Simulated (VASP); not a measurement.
# MnI2 in VASP: settings compared

The runs below take MnI2 through relaxation of the atoms, with PBE, PBE+D2, PBE+D3.

All numbers are computed with VASP 6.6.1; they aren't measurements. Logs are shortened: lines on timing, memory, paths and dates and some standing lists are left out, and cuts for length are marked.

## 1. The slab as given

The cell holds a slab with vacuum, 6 atoms: a = 4.160 Å, b = 4.160 Å, c = 25.230 Å, α = 90.00°, β = 90.00°, γ = 120.00°.

## 2. Relaxation of the atoms, PBE, collinear spin, ferromagnetic start

INCAR

```
PREC = Accurate
ENCUT = 520
EDIFF = 1E-7
ISMEAR = -1
SIGMA = 0.05
LREAL = F
LASPH = T
NELM = 120
ALGO = Normal
ISIF = 2
LWAVE = F
LCHARG = F
ISPIN = 2
MAGMOM = 0 0 0 0 4 4
LORBIT = 11
LMAXMIX = 4
LDIPOL = T
IDIPOL = 3
DIPOL = 0.5 0.5 0.500
GGA = PE
IBRION = 2
NSW = 40
EDIFFG = -0.02
```

KPOINTS

```
regular mesh
0
Gamma
  5 5 1
```

POSCAR

```
MnI2
1.0
    4.1600018707      0.0000000000      0.0000000000
   -2.0800009353      3.6026672998      0.0000000000
    0.0000000000      0.0000000000     25.2300000000
I Mn
4 2
Selective dynamics
Direct
    0.6666666667      0.3333333334      0.2972651605  F F F
    0.3333333333      0.6666666666      0.4324217202  F F F
    0.6666666667      0.3333333334      0.5675782798  T T T
    0.3333333333      0.6666666666      0.7027348395  T T T
    0.0000000000      0.0000000000      0.3648434403  F F F
    0.0000000000      0.0000000000      0.6351565597  T T T
```

Potentials or basis: VASP PAW PBE potentials, release 64 (I, Mn_pv).

Launch:

```
$ cat potpaw_PBE.64/I/POTCAR potpaw_PBE.64/Mn_pv/POTCAR > POTCAR
$ mpirun -np 1 vasp_std > vasp.out
```

OUTCAR:

```text
PREC = Accurate
   ENCUT = 520
   EDIFF = 1E-7
   ISMEAR = -1
   LREAL = F
   LASPH = T
   NELM = 120
   ISIF = 2
   ISPIN = 2
   LORBIT = 11
   GGA = PE
   IBRION = 2
   NSW = 40
   EDIFFG = -0.02

 ion  position               nearest neighbor table
   1  0.667  0.333  0.297-   5 2.95   5 2.95   5 2.95
   2  0.333  0.667  0.432-   5 2.95   5 2.95   5 2.95
   3  0.667  0.333  0.568-   6 2.95   6 2.95   6 2.95
   4  0.333  0.667  0.703-   6 2.95   6 2.95   6 2.95
   5  0.000  0.000  0.365-   1 2.95   1 2.95   1 2.95   2 2.95   2 2.95   2 2.95
   6  0.000  0.000  0.635-   4 2.95   4 2.95   4 2.95   3 2.95   3 2.95   3 2.95

  LATTYP: Found a hexagonal cell.
 ALAT       =     4.1600018707
 C/A-ratio  =     6.0649011188

  Lattice vectors:

 A1 = (   4.1600018707,   0.0000000000,   0.0000000000)
 A2 = (  -2.0800009353,   3.6026672998,   0.0000000000)
 A3 = (   0.0000000000,   0.0000000000,  25.2300000000)

Analysis of symmetry for initial positions (statically):
=====================================================================
 Subroutine PRICEL returns:
 Original cell was already a primitive cell.

 Routine SETGRP: Setting up the symmetry group for a
 hexagonal supercell.

 Subroutine GETGRP returns: Found 12 space group operations
 (whereof 12 operations were pure point group operations)
 out of a pool of 24 trial point group operations.

The static configuration has the point symmetry D_3d.

Analysis of symmetry for dynamics (positions and initial velocities):
=====================================================================
 Subroutine PRICEL returns:
 Original cell was already a primitive cell.

 Routine SETGRP: Setting up the symmetry group for a
 hexagonal supercell.

 Subroutine GETGRP returns: Found 12 space group operations
 (whereof 12 operations were pure point group operations)
 out of a pool of 24 trial point group operations.

The dynamic configuration has the point symmetry D_3d.

Analysis of constrained symmetry for selective dynamics:
=====================================================================
 Subroutine PRICEL returns:
 Original cell was already a primitive cell.

 Routine SETGRP: Setting up the symmetry group for a
 hexagonal supercell.

 Subroutine GETGRP returns: Found  6 space group operations
 (whereof  6 operations were pure point group operations)
 out of a pool of 24 trial point group operations.

The constrained configuration has the point symmetry C_3v.

Analysis of structural, dynamic, and magnetic symmetry:
=====================================================================
 Subroutine PRICEL returns:
 Original cell was already a primitive cell.

 Routine SETGRP: Setting up the symmetry group for a
 hexagonal supercell.

 Subroutine GETGRP returns: Found  6 space group operations
 (whereof  6 operations were pure point group operations)
 out of a pool of 24 trial point group operations.

The overall configuration has the point symmetry C_3v.

 Subroutine INISYM returns: Found  6 space group operations
 (whereof  6 operations are pure point group operations),
 and found     1 'primitive' translations

----------------------------------------------------------------------------------------

                                     Primitive cell

  volume of cell :     378.1246

  direct lattice vectors                    reciprocal lattice vectors
     4.160001871  0.000000000  0.000000000     0.240384507  0.138786060  0.000000000
    -2.080000935  3.602667300  0.000000000     0.000000000  0.277572120  0.000000000
     0.000000000  0.000000000 25.230000000     0.000000000  0.000000000  0.039635355

  length of vectors
     4.160001871  4.160001871 25.230000000     0.277572120  0.277572120  0.039635355

  position of ions in fractional coordinates (direct lattice)
     0.666666667  0.333333333  0.297265160
     0.333333333  0.666666667  0.432421720
     0.666666667  0.333333333  0.567578280
[... 45 lines left out ...]
  0.400000  0.200000  0.000000      6.000000
   k-points           NKPTS =      5   k-points in BZ     NKDIM =      5   number of bands    NBANDS=     36
   number of dos      NEDOS =    301   number of ions     NIONS =      6
   total plane-waves  NPLWV = 196608
   dimension x,y,z NGX =    32 NGY =   32 NGZ =  192
   dimension x,y,z NGXF=    64 NGYF=   64 NGZF=  384
   ions per type =               4   2
   NGX,Y,Z   is equivalent  to a cutoff of  12.79, 12.79, 12.65 a.u.
   NGXF,Y,Z  is equivalent  to a cutoff of  25.58, 25.58, 25.30 a.u.
 SYSTEM =  unknown system
   PREC   = accura    normal or accurate (medium, high low for compatibility)
   ISTART =      0    job   : 0-new  1-cont  2-samecut
   ICHARG =      2    charge: 1-file 2-atom 10-const
   ISPIN  =      2    spin polarized calculation?
   LNONCOLLINEAR =      F non collinear calculations
   LSORBIT =      F    spin-orbit coupling
   LASPH  =      T    aspherical Exc in radial PAW
   ENCUT  =  520.0 eV  38.22 Ry    6.18 a.u.   7.73  7.73 46.91*2*pi/ulx,y,z
   NELM   =    120;   NELMIN=  2; NELMDL= -5     # of ELM steps
   EDIFF  = 0.1E-06   stopping-criterion for ELM
   LREAL  =      F    real-space projection
   EDIFFG = -.2E-01   stopping-criterion for IOM
   NSW    =     40    number of steps for IOM
   IBRION =      2    ionic relax: 0-MD 1-quasi-New 2-CG
   NFREE  =      1    steps in history (QN), initial steepest desc. (CG)
   ISIF   =      2    stress and relaxation
   ISYM   =      2    0-nonsym 1-usesym 2-fastsym
   POTIM  = 0.5000    time-step for ionic-motion
   TEBEG  =    0.0;   TEEND  =   0.0 temperature during run
   PSTRESS=    0.0 pullay stress
   NELECT =      54.0000    total number of electrons
   NUPDOWN=      -1.0000    fix difference up-down
   EMIN   =  10.00;   EMAX   =-10.00  energy-range for DOS
   EFERMI =   0.00;   METHOD = LEGACY
   ISMEAR =    -1;   SIGMA  =   0.05  broadening in eV -4-tet -1-fermi 0-gaus
   EFERMI_NEDOS =   21; number of points for ismear=-14 and -15
   IALGO  =     38    algorithm
   IMIX   =      4    mixing-type and parameters
     AMIX     =   0.40;   BMIX     =  1.00
     AMIX_MAG =   1.60;   BMIX_MAG =  1.00
  volume/ion in A,a.u.               =      63.02       425.29
  Fermi-wavevector in a.u.,A,eV,Ry     =   0.855712  1.617062  9.962778  0.732244
  Thomas-Fermi vector in A             =   1.972503
   LORBIT       =     11    0 simple, 1 ext, 2 COOP (PROOUT), +10 PAW based schemes
   GGA     = PE    functional components
   LHFCALC =     F    Hartree Fock is set to
   AEXX    =    0.0000 exact exchange contribution
   IVDW    =     0    specifies the selected vdW correction
   LEPSILON=     F    determine dielectric tensor
   LRPA    =     F    only Hartree local field effects (RPA)
 conjugate gradient relaxation of ions
 spin polarized calculation
  energy-cutoff  :      520.00
  volume of cell :      378.12
 maximum number of plane-waves:     10227
 NGX is ok and might be reduce to    32
   NGX = 15   NGY = 15   NGZ = 93

--------------------------------------- Ionic step        1  -------------------------------------------

 number of electron      54.0000001 magnetization       9.9999922

 Free energy of the ion-electron system (eV)
  ---------------------------------------------------
  ext. energy  EPLUGINS =         0.00000000
  ---------------------------------------------------
  free energy    TOTEN  =       -26.68307260 eV

  energy without entropy =      -26.68307054  energy(sigma->0) =      -26.68307157

------------------------ aborting loop because EDIFF is reached ----------------------------------------

  FORCE on cell =-STRESS in cart. coord.  units (eV):
  Direction    XX          YY          ZZ          XY          YZ          ZX
  --------------------------------------------------------------------------------------
  -------------------------------------------------------------------------------------
  Total       -0.6319835     -0.6319835     -1.2030960     -0.0000000      0.0000000     -0.0000000
  in kB       -2.6778199     -2.6778199     -5.0977193     -0.0000000      0.0000000     -0.0000000
  external PRESSURE =      -3.4844531 kB  Pullay stress =       0.0000000 kB
[... 105 lines left out ...]
  energy  without entropy=      -26.7050847274  energy(sigma->0) =      -26.70508613

 vacuum level on the upper side and lower side of the slab       (xc-potential included)        -0.046        -0.096

 dipolmoment           0.000000      0.000000      0.001066 electrons x Angstroem

[... ionic steps 4 to 17 ...]

--------------------------------------- Ionic step       18  -------------------------------------------

 number of electron      54.0000003 magnetization       9.9999968

------------------------ aborting loop because EDIFF is reached ----------------------------------------
[... 77 lines left out ...]
--------------------------------------- Ionic step       20  -------------------------------------------

 number of electron      54.0000003 magnetization       9.9999966

 dipolmoment           0.000000      0.000000     -0.000362 electrons x Angstroem

 Free energy of the ion-electron system (eV)
  ---------------------------------------------------
  ext. energy  EPLUGINS =         0.00000000
  ---------------------------------------------------
  free energy    TOTEN  =       -26.74029682 eV

  energy without entropy =      -26.74029443  energy(sigma->0) =      -26.74029563

 E-fermi :  -0.0544     XC(G=0):  -5.0794

 val. band max:       -0.6212750889   @ k =   0.0000   0.0000   0.0000
 cond. band min:       0.5667734680   @ k =   0.4000  -0.0000   0.0000
 fundamental gap:      1.1880485569
 Fermi energy:        -0.0544282439

 spin component 1

 k-point     1 :       0.0000    0.0000    0.0000
  band No.  band energies     occupation
      1     -50.8608      1.00000
      2     -50.8608      1.00000
      3     -50.8502      1.00000
      4     -50.8021      1.00000
      5     -50.8021      1.00000
      6     -50.8001      1.00000
[... 184 lines left out ...]
     35       4.6637      0.00000
     36       4.9373      0.00000
 Fermi energy:        -0.0544282439

 spin component 2

 k-point     1 :       0.0000    0.0000    0.0000
  band No.  band energies     occupation
      1     -46.1696      1.00000
      2     -46.1696      1.00000
      3     -46.1573      1.00000
      4     -46.1306      1.00000
      5     -46.1306      1.00000
      6     -46.1237      1.00000
[... 219 lines left out ...]
  FREE ENERGIE OF THE ION-ELECTRON SYSTEM (eV)
  ---------------------------------------------------
  free  energy   TOTEN  =       -26.7402968212 eV

  energy  without entropy=      -26.7402944301  energy(sigma->0) =      -26.74029563

 reached required accuracy - stopping structural energy minimisation

 vacuum level on the upper side and lower side of the slab         4.934         4.943

 total charge

# of ion       s       p       d       tot
------------------------------------------
    1        1.509   2.780   0.016   4.305
    2        1.509   2.779   0.016   4.304
    3        1.508   2.787   0.018   4.313
    4        1.508   2.787   0.018   4.313
    5        0.202   6.130   4.903  11.235
    6        0.206   6.139   4.911  11.256
--------------------------------------------------
tot          6.443  23.402   9.881  39.726

 magnetization (x)

# of ion       s       p       d       tot
------------------------------------------
    1        0.008   0.082   0.004   0.095
    2        0.008   0.082   0.004   0.095
    3        0.009   0.085   0.005   0.099
    4        0.009   0.085   0.005   0.099
    5        0.039   0.025   4.328   4.393
    6        0.039   0.027   4.312   4.378
--------------------------------------------------
tot          0.112   0.386   8.659   9.157
```

Run time: 80 min. Hardware: 1 thread of AMD EPYC 7R13 (Zen 3), shared host; peak memory 0.66 GiB.

Results:

- Free energy: -26.7403 eV
- Energy gained by relaxing: 9.5 meV/atom
- Ionic steps: 20
- Band gap on the k mesh: 1.19 eV, indirect (least direct gap 1.37 eV)
- Net moment: 10.00 μB per cell
- Site moments: I +0.10; Mn +4.39, +4.38 μB
- Valence electrons inside the program's atomic spheres: I 4.30, 4.31; Mn 11.23, 11.26

The path:
```
step  energy change (eV)  largest force (eV/Å)  pressure (GPa)
   1              0.0000                0.3810           -0.35
   2             -0.0090                0.3752           -0.29
   3             -0.0220                0.3589           -0.10
   4             -0.0221                0.3574           -0.08
   5             -0.0226                0.3567           -0.08
   6             -0.0235                0.3544           -0.08
   7             -0.0234                0.3501           -0.07
   8             -0.0237                0.3524           -0.08
   9             -0.0240                0.3518           -0.08
  10             -0.0247                0.3502           -0.08
  11             -0.0260                0.3469           -0.08
  12             -0.0286                0.3406           -0.09
  13             -0.0332                0.3294           -0.11
  14             -0.0406                0.3103           -0.15
  15             -0.0496                0.2843           -0.22
  16             -0.0530                0.2595           -0.32
  17             -0.0560                0.2576           -0.28
  18             -0.0569                0.2561           -0.25
  19             -0.0570                0.2560           -0.24
  20             -0.0572                0.2557           -0.22
```

Final structure:
```xyz
6
Lattice="4.1600 0.0000 0.0000 -2.0800 3.6027 0.0000 0.0000 0.0000 25.2300" Properties=species:S:1:pos:R:3 pbc="T T T"
I     2.0800    1.2009    7.5000
I     0.0000    2.4018   10.9100
I     2.0800    1.2009   15.2870
I     0.0000    2.4018   18.5887
Mn    0.0000    0.0000    9.2050
Mn   -2.0800    3.6027   16.9387
```

Levels at points of the mesh, in eV from the valence-band top:
Spin up:
```
           k point  band 29  band 30  band 31  band 32  band 33  band 34  band 35  band 36
(0.00, 0.00, 0.00)    -0.05    -0.05     0.00     0.00     2.93     3.35     4.05     4.10
```
Spin down:
```
           k point  band 20  band 21  band 22  band 23  band 24  band 25
(0.00, 0.00, 0.00)    -0.82    -0.77    -0.77     1.43     1.43     1.43
```

Caveat: spin-orbit coupling is left out, which moves the levels of the heavy elements; without dispersion, layers of such crystals drift apart on relaxing, which shifts levels and gaps; volumes and pressures include the vacuum.

## 3. Relaxation of the atoms, PBE+D2, collinear spin, ferromagnetic start

Changes to INCAR since step 2:

```diff
@@ -20,2 +20,3 @@
 GGA = PE
+IVDW = 1
 IBRION = 2
```

KPOINTS is that of step 2.

POSCAR is that of step 2.

Potentials or basis: VASP PAW PBE potentials, release 64 (I, Mn_pv).

Launch:

```
$ cat potpaw_PBE.64/I/POTCAR potpaw_PBE.64/Mn_pv/POTCAR > POTCAR
$ mpirun -np 1 vasp_std > vasp.out
```

Wall time 9.8 min (1 thread of AMD EPYC 7R13 (Zen 3), shared host); peak memory 0.63 GiB.

It converged, with:

```
Free energy                                           : -28.1778 eV
Energy gained by relaxing                             : 3.1 meV/atom
Ionic steps                                           : 3
Band gap on the k mesh                                : 1.17 eV, indirect (least direct gap 1.34 eV)
Net moment                                            : 10.00 μB per cell
Site moments                                          : I +0.10; Mn +4.39, +4.38 μB
Valence electrons inside the program's atomic spheres : I 4.30, 4.31, 4.32; Mn 11.24, 11.26
Dispersion energy per atom                            : -0.246 eV
```

Step by step:
```
step  energy change (eV)  largest force (eV/Å)  pressure (GPa)
   1              0.0000                0.3095           -0.98
   2             -0.0080                0.3094           -0.92
   3             -0.0185                0.3092           -0.73
```

Final structure:
```
CELL_PARAMETERS angstrom
4.16000 0.00000 0.00000
-2.08000 3.60267 0.00000
0.00000 0.00000 25.23000
ATOMIC_POSITIONS crystal
I 0.66667 0.33333 0.29727
I 0.33333 0.66667 0.43242
I 0.66667 0.33333 0.56990
I 0.33333 0.66667 0.70037
Mn 0.00000 0.00000 0.36484
Mn 0.00000 0.00000 0.63512
```

Levels at points of the mesh, in eV from the valence-band top:
Spin up:
```tsv
k point	band 30	band 31	band 32	band 33	band 34	band 35
(0.00, 0.00, 0.00)	-0.09	0.00	0.00	2.92	3.50	4.02
```
Spin down:
```tsv
k point	band 20	band 21	band 22	band 23	band 24	band 25
(0.00, 0.00, 0.00)	-0.86	-0.78	-0.78	1.42	1.42	1.42
```

Caveat: spin-orbit coupling is left out, which moves the levels of the heavy elements. A hybrid or GW would open this gap; PBE tends to underestimate it.

(Part 1 of 2 ends here.)
